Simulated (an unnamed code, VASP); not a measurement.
# Cross-check of LuPd3 between VASP and the unnamed code, part 2 of 2

Aim: how closely do two programs agree when they are given the same cell, functional and k mesh? The cell is taken from a series of runs on this material, whose earlier steps may have relaxed, scaled, displaced or heated it; both programs get it as it stands.

VASP 6.6.1 and the unnamed code.

So far: Starting point; the unnamed code: relaxation of cell and atoms, PBEsol; VASP: relaxation of cell and atoms, PBEsol.

### Step 3. VASP: relaxation of cell and atoms, PBEsol (continued)

Level of this step: VASP Kohn-Sham DFT of a periodic cell, PBEsol, VASP PAW PBE potentials, recommended; plane waves and PAW (Lu, Pd) (VASP).

Numbers of over 12 decimals in the logs are rounded to 6 here.

OUTCAR, selected parts (step 3):

```text
 ion  position               nearest neighbor table
   1  0.000  0.000  0.000-   2 2.85   3 2.85   4 2.85   2 2.85   3 2.85   2 2.85   4 2.85   2 2.85
                             3 2.85   4 2.85   3 2.85   4 2.85
   2  0.000  0.500  0.500-   1 2.85   3 2.85   4 2.85   1 2.85   4 2.85   1 2.85   3 2.85   1 2.85
                             3 2.85   4 2.85   4 2.85   3 2.85
   3  0.500  0.000  0.500-   1 2.85   2 2.85   4 2.85   1 2.85   4 2.85   2 2.85   4 2.85   4 2.85
                             1 2.85   2 2.85   1 2.85   2 2.85
   4  0.500  0.500  0.000-   1 2.85   2 2.85   3 2.85   2 2.85   3 2.85   1 2.85   3 2.85   3 2.85
                             1 2.85   2 2.85   2 2.85   1 2.85

----------------------------------------------------------------------------------------

  volume of cell :      65.4021

  direct lattice vectors                    reciprocal lattice vectors
     4.029000000  0.000000000  0.000000000     0.248200546  0.000000000  0.000000000
     0.000000000  4.029000000  0.000000000     0.000000000  0.248200546  0.000000000
     0.000000000  0.000000000  4.029000000     0.000000000  0.000000000  0.248200546

 Following reciprocal coordinates:
            Coordinates               Weight
  0.000000  0.000000  0.000000      1.000000
  0.125000  0.000000  0.000000      6.000000
  0.250000  0.000000  0.000000      6.000000
  0.375000  0.000000  0.000000      6.000000
  0.500000  0.000000  0.000000      3.000000
  0.125000  0.125000  0.000000     12.000000
  0.250000  0.125000  0.000000     24.000000
  0.375000  0.125000  0.000000     24.000000
  0.500000  0.125000  0.000000     12.000000
  0.250000  0.250000  0.000000     12.000000
  0.375000  0.250000  0.000000     24.000000
  0.500000  0.250000  0.000000     12.000000
  0.375000  0.375000  0.000000     12.000000
  0.500000  0.375000  0.000000     12.000000
  0.500000  0.500000  0.000000      3.000000
[...]
22       5.5533      2.00000
     23       5.7985      2.00000
     24       5.9494      2.00000
     25       6.2411      2.00000
     26       6.4879      2.00000
     27       7.0802      2.00000
     28       7.2742      1.98810
     29      10.1998      0.00000
     30      10.3746      0.00000
     31      10.6819      0.00000
     32      12.4114      0.00000
     33      12.8620      0.00000

 k-point    19 :       0.5000    0.1250    0.1250
  band No.  band energies     occupation
      1     -47.6252      2.00000
      2     -18.4382      2.00000
      3     -18.3765      2.00000
      4     -18.3696      2.00000
      5       3.0805      2.00000
      6       3.1247      2.00000
      7       3.3827      2.00000
      8       3.5014      2.00000
      9       3.5521      2.00000
     10       3.5727      2.00000
     11       3.5864      2.00000
     12       3.6006      2.00000
     13       3.6233      2.00000
     14       3.9733      2.00000
     15       4.0949      2.00000
     16       4.1150      2.00000
     17       4.2861      2.00000
     18       4.5086      2.00000
     19       4.5655      2.00000
     20       4.7244      2.00000
     21       4.9046      2.00000
     22       5.4717      2.00000
     23       5.7793      2.00000
     24       5.8890      2.00000
     25       5.9853      2.00000
     26       6.4601      2.00000
     27       6.5882      2.00000
     28       7.2452      1.99657
     29      10.1820      0.00000
     30      10.2566      0.00000
     31      10.5744      0.00000
     32      12.3801      0.00000
     33      12.6479      0.00000

 k-point    20 :       0.2500    0.2500    0.1250
  band No.  band energies     occupation
      1     -47.6256      2.00000
      2     -18.4043      2.00000
      3     -18.3888      2.00000
      4     -18.3707      2.00000
      5       2.1258      2.00000
      6       3.2126      2.00000
      7       3.2623      2.00000
      8       3.2791      2.00000
      9       3.5319      2.00000
     10       3.5771      2.00000
     11       3.6074      2.00000
     12       3.6223      2.00000
     13       3.6849      2.00000
     14       3.6983      2.00000
     15       3.7516      2.00000
     16       3.9666      2.00000
     17       3.9713      2.00000
     18       4.0400      2.00000
     19       4.8568      2.00000
     20       5.4297      2.00000
     21       5.4497      2.00000
     22       5.5789      2.00000
     23       5.8364      2.00000
     24       6.1609      2.00000
     25       6.2119      2.00000
     26       6.3360      2.00000
     27       7.2471      1.99626
     28       8.0618      0.00000
     29       9.7900      0.00000
     30      10.4699      0.00000
     31      10.9717      0.00000
     32      11.7171      0.00000
     33      13.7405      0.00000

 k-point    21 :       0.3750    0.2500    0.1250
  band No.  band energies     occupation
      1     -47.6251      2.00000
      2     -18.4221      2.00000
      3     -18.3939      2.00000
      4     -18.3725      2.00000
      5       2.7299      2.00000
      6       3.3094      2.00000
      7       3.3870      2.00000
      8       3.4657      2.00000
      9       3.5760      2.00000
     10       3.5797      2.00000
     11       3.5992      2.00000
     12       3.6120      2.00000
     13       3.7352      2.00000
     14       3.8612      2.00000
     15       3.9210      2.00000
     16       4.1962      2.00000
     17       4.2463      2.00000
     18       4.3792      2.00000
     19       4.8035      2.00000
     20       4.9570      2.00000
     21       5.1922      2.00000
     22       5.4631      2.00000
     23       5.7565      2.00000
     24       5.9432      2.00000
     25       5.9847      2.00000
     26       6.2073      2.00000
     27       7.0750      2.00000
     28       7.2836      1.98283
     29       9.8347      0.00000
     30      10.3533      0.00000
     31      10.6709      0.00000
     32      11.6605      0.00000
     33      13.1292      0.00000

 [... further k-points ...]

------------------------ aborting loop because EDIFF is reached ----------------------------------------

  FORCE on cell =-STRESS in cart. coord.  units (eV):
  Direction    XX          YY          ZZ          XY          YZ          ZX
  --------------------------------------------------------------------------------------
  augment   305.78758   305.78758   305.78758     0.00000    -0.00000     0.00000
  -------------------------------------------------------------------------------------
  Total       -0.0178004     -0.0178004     -0.0178004      0.0000000      0.0000000     -0.0000000
  in kB       -0.4389031     -0.4389031     -0.4389031      0.0000000      0.0000000     -0.0000000
  external PRESSURE =      -0.4389031 kB  Pullay stress =       0.0000000 kB

 VOLUME and BASIS-vectors are now :
 -----------------------------------------------------------------------------
  energy-cutoff  :      600.00
  volume of cell :       64.98
      direct lattice vectors                 reciprocal lattice vectors
     4.020289872  0.000000000  0.000000000     0.248738283  0.000000000  0.000000000
    -0.000000000  4.020289872 -0.000000000    -0.000000000  0.248738283  0.000000000
    -0.000000000 -0.000000000  4.020289872    -0.000000000  0.000000000  0.248738283

 POSITION                                       TOTAL-FORCE (eV/Angst)
 -----------------------------------------------------------------------------------
      0.00000      0.00000      0.00000         0.000000      0.000000      0.000000
     -0.00000      2.01014      2.01014         0.000000     -0.000000      0.000000
      2.01014     -0.00000      2.01014        -0.000000     -0.000000      0.000000
      2.01014      2.01014      0.00000         0.000000      0.000000      0.000000
 -----------------------------------------------------------------------------------
    total drift:                                0.000000     -0.000000     -0.000000

  FREE ENERGIE OF THE ION-ELECTRON SYSTEM (eV)
  ---------------------------------------------------
  free  energy   TOTEN  =       -26.3815862606 eV

  energy  without entropy=      -26.3704801944  energy(sigma->0) =      -26.37603323

 reached required accuracy - stopping structural energy minimisation

[... 3 further parts left out ...]
```

### Step 4. Differences

Known differences besides the potentials themselves: the data sets hold 79 valence electrons in the unnamed code (on its default PAW (the set named soft_2) files) and 55 in VASP; the cutoff is 420 eV in the unnamed code and 600 eV in VASP; the unnamed code makes its cores anew for this functional, VASP keeps those of its PBE data sets; the unnamed code adds a Pulay correction to the stress that steers its cell, VASP none. Total energies have different zeros and are not compared.

Compared:

```csv
quantity,unnamed code,VASP,difference
volume (Å³),64.86,64.98,-0.19 %
"edge a after relaxation, in the typed setting (Å)",4.018,4.020,-0.06 %
```

### Step 5. Results

| Item | Value |
| --- | --- |
| difference in volume (relaxation of cell and atoms, PBEsol) | -0.19 % |

**Reading.** The difference in volume is -0.19 % (relaxation of cell and atoms, PBEsol), within the 1.2 % picked in this series as the mark of a large difference, as far as the stopping tolerances let one tell. The data sets hold unlike numbers of valence electrons (79 in the unnamed code and 55 in VASP), so part of the differences may come from the potentials. How closely two codes agree says nothing of how well the functional describes the real material.

[Lines on the potential files, build, host, timing and source positions are cut from VASP's logs without a mark.]

[Logs are printed without paths, hosts, clocks, repeated set-up lines and the standing remarks that a program may print on its own settings, such as how far it seeks lower states.]

[Hosts, paths, dates, database ids (printed as entryN), source tags and the programs' standing remarks are cut or masked in the printed files.]

[VASP runs that did not converge can be left out without a line of their own.]
